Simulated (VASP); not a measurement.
# Ta2O5 (C2) in VASP: single point with PBEsol

Aim: the single point of Ta2O5 with PBEsol.

All numbers are computed with VASP 6.6.1; they aren't measurements. Logs are shortened: lines on timing, memory, paths and dates and some standing lists are left out, and cuts for length are marked.

## Step 1: The cell of the first run

The structure is monoclinic, space group C2 (No. 5). The conventional cell has a = 8.837 Å, b = 6.654 Å, c = 6.110 Å, α = 90.00°, β = 133.12°, γ = 90.00°. Within 2.5 Å of Ta (site symmetry 1) lie 5 O at 1.87 to 2.08 Å. O (site symmetry 2) has 2 Ta at 1.93 Å within 2.6 Å. O (site symmetry 1) has 2 Ta at 1.90 to 1.94 Å within 2.5 Å. Within 2.6 Å of O (site symmetry 1) lie 2 Ta at 1.87 to 2.08 Å and 1 O at 2.52 Å.

## Step 2: Single point, PBEsol

INCAR

```
PREC = Accurate ; ENCUT = 700
EDIFF = 1E-6 ; ISMEAR = 0
SIGMA = 0.1 ; LREAL = F
LASPH = T ; NELM = 120
ALGO = Normal ; ISIF = 2
LWAVE = F ; LCHARG = F
GGA = PS ; NBANDS = 37
GGA_COMPAT = F
```

KPOINTS

```
regular mesh
0
Gamma
  4 4 4
```

POSCAR

```
Ta2O5
1.0
    4.4186220000     -3.3267620000      0.0000000000
    4.4186220000      3.3267620000      0.0000000000
   -4.1758940000      0.0000000000      4.4597330000
Ta O
2 5
Direct
    0.2319330000      0.2052660000      0.1190880000
    0.7947340000      0.7680670000      0.8809120000
    0.5431400000      0.4568600000      0.5000000000
    0.4972170000      0.9831630000      0.9688890000
    0.9179230000      0.8927860000      0.7263110000
    0.1072140000      0.0820770000      0.2736890000
    0.0168370000      0.5027830000      0.0311110000
```

Potentials or basis: VASP PAW PBE potentials, release 64 (Ta_sv_GW, O).

Started as:

```sh
cat potpaw_PBE.64/Ta_sv_GW/POTCAR potpaw_PBE.64/O/POTCAR > POTCAR
mpirun -np 1 vasp_std > vasp.out
```

OUTCAR:

```text
PREC = Accurate
   ENCUT = 700
   EDIFF = 1E-6
   ISMEAR = 0
   LREAL = F
   LASPH = T
   NELM = 120
   ISIF = 2
   GGA = PS

 ion  position               nearest neighbor table
   1  0.232  0.205  0.119-   6 1.87   7 1.90   3 1.93   4 1.94   5 2.08   2 3.06
   2  0.795  0.768  0.881-   5 1.87   4 1.90   3 1.93   7 1.94   6 2.08   1 3.06
   3  0.543  0.457  0.500-   1 1.93   2 1.93
   4  0.497  0.983  0.969-   2 1.90   1 1.94
   5  0.918  0.893  0.726-   2 1.87   1 2.08
   6  0.107  0.082  0.274-   1 1.87   2 2.08
   7  0.017  0.503  0.031-   1 1.90   2 1.94

  LATTYP: Found a base centered monoclinic cell.
 ALAT       =     8.8372440000
 B/A-ratio  =     0.7528958123
 C/A-ratio  =     0.6913476572
 COS(beta)  =    -0.6834962315

  Lattice vectors:

 A1 = (   4.4186220000,  -3.3267620000,   0.0000000000)
 A2 = (   4.4186220000,   3.3267620000,   0.0000000000)
 A3 = (  -4.1758940000,   0.0000000000,   4.4597330000)

Analysis of symmetry for initial positions (statically):
=====================================================================
 Subroutine PRICEL returns:
 Original cell was already a primitive cell.

 Routine SETGRP: Setting up the symmetry group for a
 base centered monoclinic supercell.

 Subroutine GETGRP returns: Found  2 space group operations
 (whereof  2 operations were pure point group operations)
 out of a pool of  4 trial point group operations.

The static configuration has the point symmetry C_2 .

Analysis of symmetry for dynamics (positions and initial velocities):
=====================================================================
 Subroutine PRICEL returns:
 Original cell was already a primitive cell.

 Routine SETGRP: Setting up the symmetry group for a
 base centered monoclinic supercell.

 Subroutine GETGRP returns: Found  2 space group operations
 (whereof  2 operations were pure point group operations)
 out of a pool of  4 trial point group operations.

The dynamic configuration has the point symmetry C_2 .

 Subroutine INISYM returns: Found  2 space group operations
 (whereof  2 operations are pure point group operations),
 and found     1 'primitive' translations

----------------------------------------------------------------------------------------

                                     Primitive cell

  volume of cell :     131.1135

  direct lattice vectors                    reciprocal lattice vectors
     4.418622000 -3.326762000  0.000000000     0.113157450 -0.150296294  0.105955562
     4.418622000  3.326762000  0.000000000     0.113157450  0.150296294  0.105955562
    -4.175894000  0.000000000  4.459733000     0.000000000  0.000000000  0.224228670

  length of vectors
     5.530964272  5.530964272  6.109607936     0.215917035  0.215917035  0.224228670

  position of ions in fractional coordinates (direct lattice)
     0.231933000  0.205266000  0.119088000
     0.794734000  0.768067000  0.880912000
     0.543140000  0.456860000  0.500000000
     0.497217000  0.983163000  0.968889000
     0.917923000  0.892786000  0.726311000
     0.107214000  0.082077000  0.273689000
     0.016837000  0.502783000  0.031111000

  ion indices of the primitive-cell ions
   primitive index   ion index
                 1           1
                 2           2
                 3           3
                 4           4
                 5           5
                 6           6
                 7           7

----------------------------------------------------------------------------------------

 KPOINTS: regular mesh

Automatic generation of k-mesh.
 Grid dimensions read from file:
 generate k-points for:    4    4    4

 Generating k-lattice:

  Cartesian coordinates                     Fractional coordinates (reciprocal lattice)
     0.028289363 -0.037574074  0.026488891     0.250000000  0.000000000  0.000000000
     0.028289363  0.037574074  0.026488891     0.000000000  0.250000000  0.000000000
     0.000000000  0.000000000  0.056057168     0.000000000  0.000000000  0.250000000

  Length of vectors
     0.053979259  0.053979259  0.056057168

  Shift w.r.t. Gamma in fractional coordinates (k-lattice)
     0.000000000  0.000000000  0.000000000

 Subroutine IBZKPT returns following result:
 ===========================================

 Found     24 irreducible k-points:

 Following reciprocal coordinates:
            Coordinates               Weight
  0.000000  0.000000  0.000000      1.000000
  0.250000  0.000000  0.000000      4.000000
  0.500000  0.000000  0.000000      2.000000
  0.250000  0.250000  0.000000      2.000000
  0.500000  0.250000 -0.000000      4.000000
 -0.250000  0.250000  0.000000      2.000000
[... 16 lines left out ...]
 -0.250000  0.250000  0.500000      2.000000
  0.500000  0.500000  0.500000      1.000000
   k-points           NKPTS =     24   k-points in BZ     NKDIM =     24   number of bands    NBANDS=     37
   number of dos      NEDOS =    301   number of ions     NIONS =      7
   total plane-waves  NPLWV = 124416
   dimension x,y,z NGX =    48 NGY =   48 NGZ =   54
   dimension x,y,z NGXF=    96 NGYF=   96 NGZF=  108
   ions per type =               2   5
   NGX,Y,Z   is equivalent  to a cutoff of  14.43, 14.43, 14.69 a.u.
   NGXF,Y,Z  is equivalent  to a cutoff of  28.86, 28.86, 29.39 a.u.
 SYSTEM =  unknown system
   PREC   = accura    normal or accurate (medium, high low for compatibility)
   ISTART =      0    job   : 0-new  1-cont  2-samecut
   ICHARG =      2    charge: 1-file 2-atom 10-const
   ISPIN  =      1    spin polarized calculation?
   LNONCOLLINEAR =      F non collinear calculations
   LSORBIT =      F    spin-orbit coupling
   LASPH  =      T    aspherical Exc in radial PAW
   ENCUT  =  700.0 eV  51.45 Ry    7.17 a.u.  11.93 11.93 13.18*2*pi/ulx,y,z
   NELM   =    120;   NELMIN=  2; NELMDL= -5     # of ELM steps
   EDIFF  = 0.1E-05   stopping-criterion for ELM
   LREAL  =      F    real-space projection
   EDIFFG = 0.1E-04   stopping-criterion for IOM
   NSW    =      0    number of steps for IOM
   IBRION =     -1    ionic relax: 0-MD 1-quasi-New 2-CG
   NFREE  =      0    steps in history (QN), initial steepest desc. (CG)
   ISIF   =      2    stress and relaxation
   ISYM   =      2    0-nonsym 1-usesym 2-fastsym
   POTIM  = 0.5000    time-step for ionic-motion
   TEBEG  =    0.0;   TEEND  =   0.0 temperature during run
   PSTRESS=    0.0 pullay stress
   NELECT =      56.0000    total number of electrons
   NUPDOWN=      -1.0000    fix difference up-down
   EMIN   =  10.00;   EMAX   =-10.00  energy-range for DOS
   EFERMI =   0.00;   METHOD = LEGACY
   ISMEAR =     0;   SIGMA  =   0.10  broadening in eV -4-tet -1-fermi 0-gaus
   EFERMI_NEDOS =   21; number of points for ismear=-14 and -15
   IALGO  =     38    algorithm
   IMIX   =      4    mixing-type and parameters
     AMIX     =   0.40;   BMIX     =  1.00
     AMIX_MAG =   1.60;   BMIX_MAG =  1.00
  volume/ion in A,a.u.               =      18.73       126.40
  Fermi-wavevector in a.u.,A,eV,Ry     =   1.232883  2.329810 20.680846  1.519999
  Thomas-Fermi vector in A             =   2.367635
   LORBIT       =      0    0 simple, 1 ext, 2 COOP (PROOUT), +10 PAW based schemes
   GGA     = PS    functional components
   LHFCALC =     F    Hartree Fock is set to
   AEXX    =    0.0000 exact exchange contribution
   IVDW    =     0    specifies the selected vdW correction
   LEPSILON=     F    determine dielectric tensor
   LRPA    =     F    only Hartree local field effects (RPA)
 non-spin polarized calculation
 Gauss-broadening in eV      SIGMA  =   0.10
  energy-cutoff  :      700.00
  volume of cell :      131.11
 maximum number of plane-waves:      5533
   NGX = 23   NGY = 23   NGZ = 27

 number of electron      56.0000001 magnetization

 Free energy of the ion-electron system (eV)
  ---------------------------------------------------
  ext. energy  EPLUGINS =         0.00000000
  ---------------------------------------------------
  free energy    TOTEN  =       -75.35423708 eV

  energy without entropy =      -75.35423708  energy(sigma->0) =      -75.35423708

 E-fermi :   0.1770     XC(G=0):  -8.4543

 val. band max:       -0.2974463027   @ k =   0.0000   0.0000   0.0000
 cond. band min:       2.9784112280   @ k =   0.5000   0.5000   0.5000
 fundamental gap:      3.2758575307
 Fermi energy:         0.1769544138

 k-point     1 :       0.0000    0.0000    0.0000
  band No.  band energies     occupation
      1     -67.3917      2.00000
      2     -67.3770      2.00000
      3     -34.1563      2.00000
      4     -34.0541      2.00000
      5     -33.9620      2.00000
      6     -33.9593      2.00000
[... 29 lines left out ...]
     36       7.4696      0.00000
     37       7.9812      0.00000

 k-point     2 :       0.2500    0.0000    0.0000
  band No.  band energies     occupation
      1     -67.3911      2.00000
      2     -67.3776      2.00000
      3     -34.1460      2.00000
      4     -34.0476      2.00000
      5     -33.9827      2.00000
      6     -33.9613      2.00000
[... 29 lines left out ...]
     36       7.0668      0.00000
     37       7.4987      0.00000

 k-point     3 :       0.5000    0.0000    0.0000
  band No.  band energies     occupation
      1     -67.3905      2.00000
      2     -67.3782      2.00000
      3     -34.1362      2.00000
      4     -34.0377      2.00000
      5     -33.9964      2.00000
      6     -33.9666      2.00000
[... 29 lines left out ...]
     36       6.7323      0.00000
     37       7.0905      0.00000

 k-point     4 :       0.2500    0.2500    0.0000
  band No.  band energies     occupation
      1     -67.3906      2.00000
      2     -67.3782      2.00000
      3     -34.1325      2.00000
      4     -34.0659      2.00000
      5     -33.9868      2.00000
      6     -33.9475      2.00000
[... 29 lines left out ...]
     36       7.5254      0.00000
     37       7.6003      0.00000
[... 683 lines left out ...]
      1     -67.3905      2.00000
      2     -67.3782      2.00000
      3     -34.1405      2.00000
      4     -34.0551      2.00000
      5     -34.0008      2.00000
      6     -33.9465      2.00000
[... 29 lines left out ...]
     36       7.1799      0.00000
     37       7.6744      0.00000

 k-point    23 :      -0.2500    0.2500    0.5000
  band No.  band energies     occupation
      1     -67.3905      2.00000
      2     -67.3782      2.00000
      3     -34.1371      2.00000
      4     -34.0260      2.00000
      5     -34.0132      2.00000
      6     -33.9604      2.00000
[... 29 lines left out ...]
     36       6.7052      0.00000
     37       7.4571      0.00000

 k-point    24 :       0.5000    0.5000    0.5000
  band No.  band energies     occupation
      1     -67.3899      2.00000
      2     -67.3788      2.00000
      3     -34.1245      2.00000
      4     -34.0725      2.00000
      5     -34.0014      2.00000
      6     -33.9386      2.00000
[... 29 lines left out ...]
     36       7.4307      0.00000
     37       7.8277      0.00000

------------------------ aborting loop because EDIFF is reached ----------------------------------------

  FORCE on cell =-STRESS in cart. coord.  units (eV):
  Direction    XX          YY          ZZ          XY          YZ          ZX
  --------------------------------------------------------------------------------------
  -------------------------------------------------------------------------------------
  Total       -3.8990117     -3.1313603     -3.4394739      0.0000000      0.0000000     -0.5676277
  in kB      -47.6450381    -38.2645128    -42.0295915      0.0000000      0.0000000     -6.9362817
  external PRESSURE =     -42.6463808 kB  Pullay stress =       0.0000000 kB

 VOLUME and BASIS-vectors are now :
 -----------------------------------------------------------------------------
  energy-cutoff  :      700.00
  volume of cell :      131.11
      direct lattice vectors                 reciprocal lattice vectors
     4.418622000 -3.326762000  0.000000000     0.113157450 -0.150296294  0.105955562
     4.418622000  3.326762000  0.000000000     0.113157450  0.150296294  0.105955562
    -4.175894000  0.000000000  4.459733000     0.000000000  0.000000000  0.224228670

 POSITION                                       TOTAL-FORCE (eV/Angst)
 -----------------------------------------------------------------------------------
      1.43452     -0.08871      0.53110        -0.125207     -0.002367      0.020723
      3.22683     -0.08871      3.92863         0.125207     -0.002367     -0.020723
      2.33067     -0.28703      2.22987        -0.000000      0.189416     -0.000000
      2.49526      1.61663      4.32099        -0.029723     -0.076384      0.125407
      4.96784     -0.08362      3.23915        -0.226221     -0.015957      0.442407
     -0.30649     -0.08362      1.22058         0.226221     -0.015957     -0.442407
      2.16609      1.61663      0.13875         0.029723     -0.076384     -0.125407
 -----------------------------------------------------------------------------------
    total drift:                                0.000000     -0.000478     -0.000000

  FREE ENERGIE OF THE ION-ELECTRON SYSTEM (eV)
  ---------------------------------------------------
  free  energy   TOTEN  =       -75.3542370778 eV

  energy  without entropy=      -75.3542370778  energy(sigma->0) =      -75.35423708
```

It took 5 min on 1 thread of Intel Xeon Platinum 8375C at 2.90GHz (Ice Lake), shared host; peak memory 0.43 GiB.

What came out:

| Property | Result |
| --- | --- |
| Free energy | -75.3542 eV |
| Pressure | -4.3 GPa |
| Largest force | 0.497 eV/Å |
| Band gap on the k mesh | 3.28 eV (least direct gap 3.41 eV) |

Forces on the atoms (eV/Å):
```
Ta  -0.125 -0.002  0.021
Ta   0.125 -0.002 -0.021
O    0.000  0.189  0.000
O   -0.030 -0.076  0.125
O   -0.226 -0.016  0.442
O    0.226 -0.016 -0.442
O    0.030 -0.076 -0.125
```

Caveat: the cell stands under tension; the PAW data sets were made with another functional, which shifts forces and pressure a little; spin-orbit coupling is left out, which moves the levels of the heavy elements. A k mesh can miss the band edges.
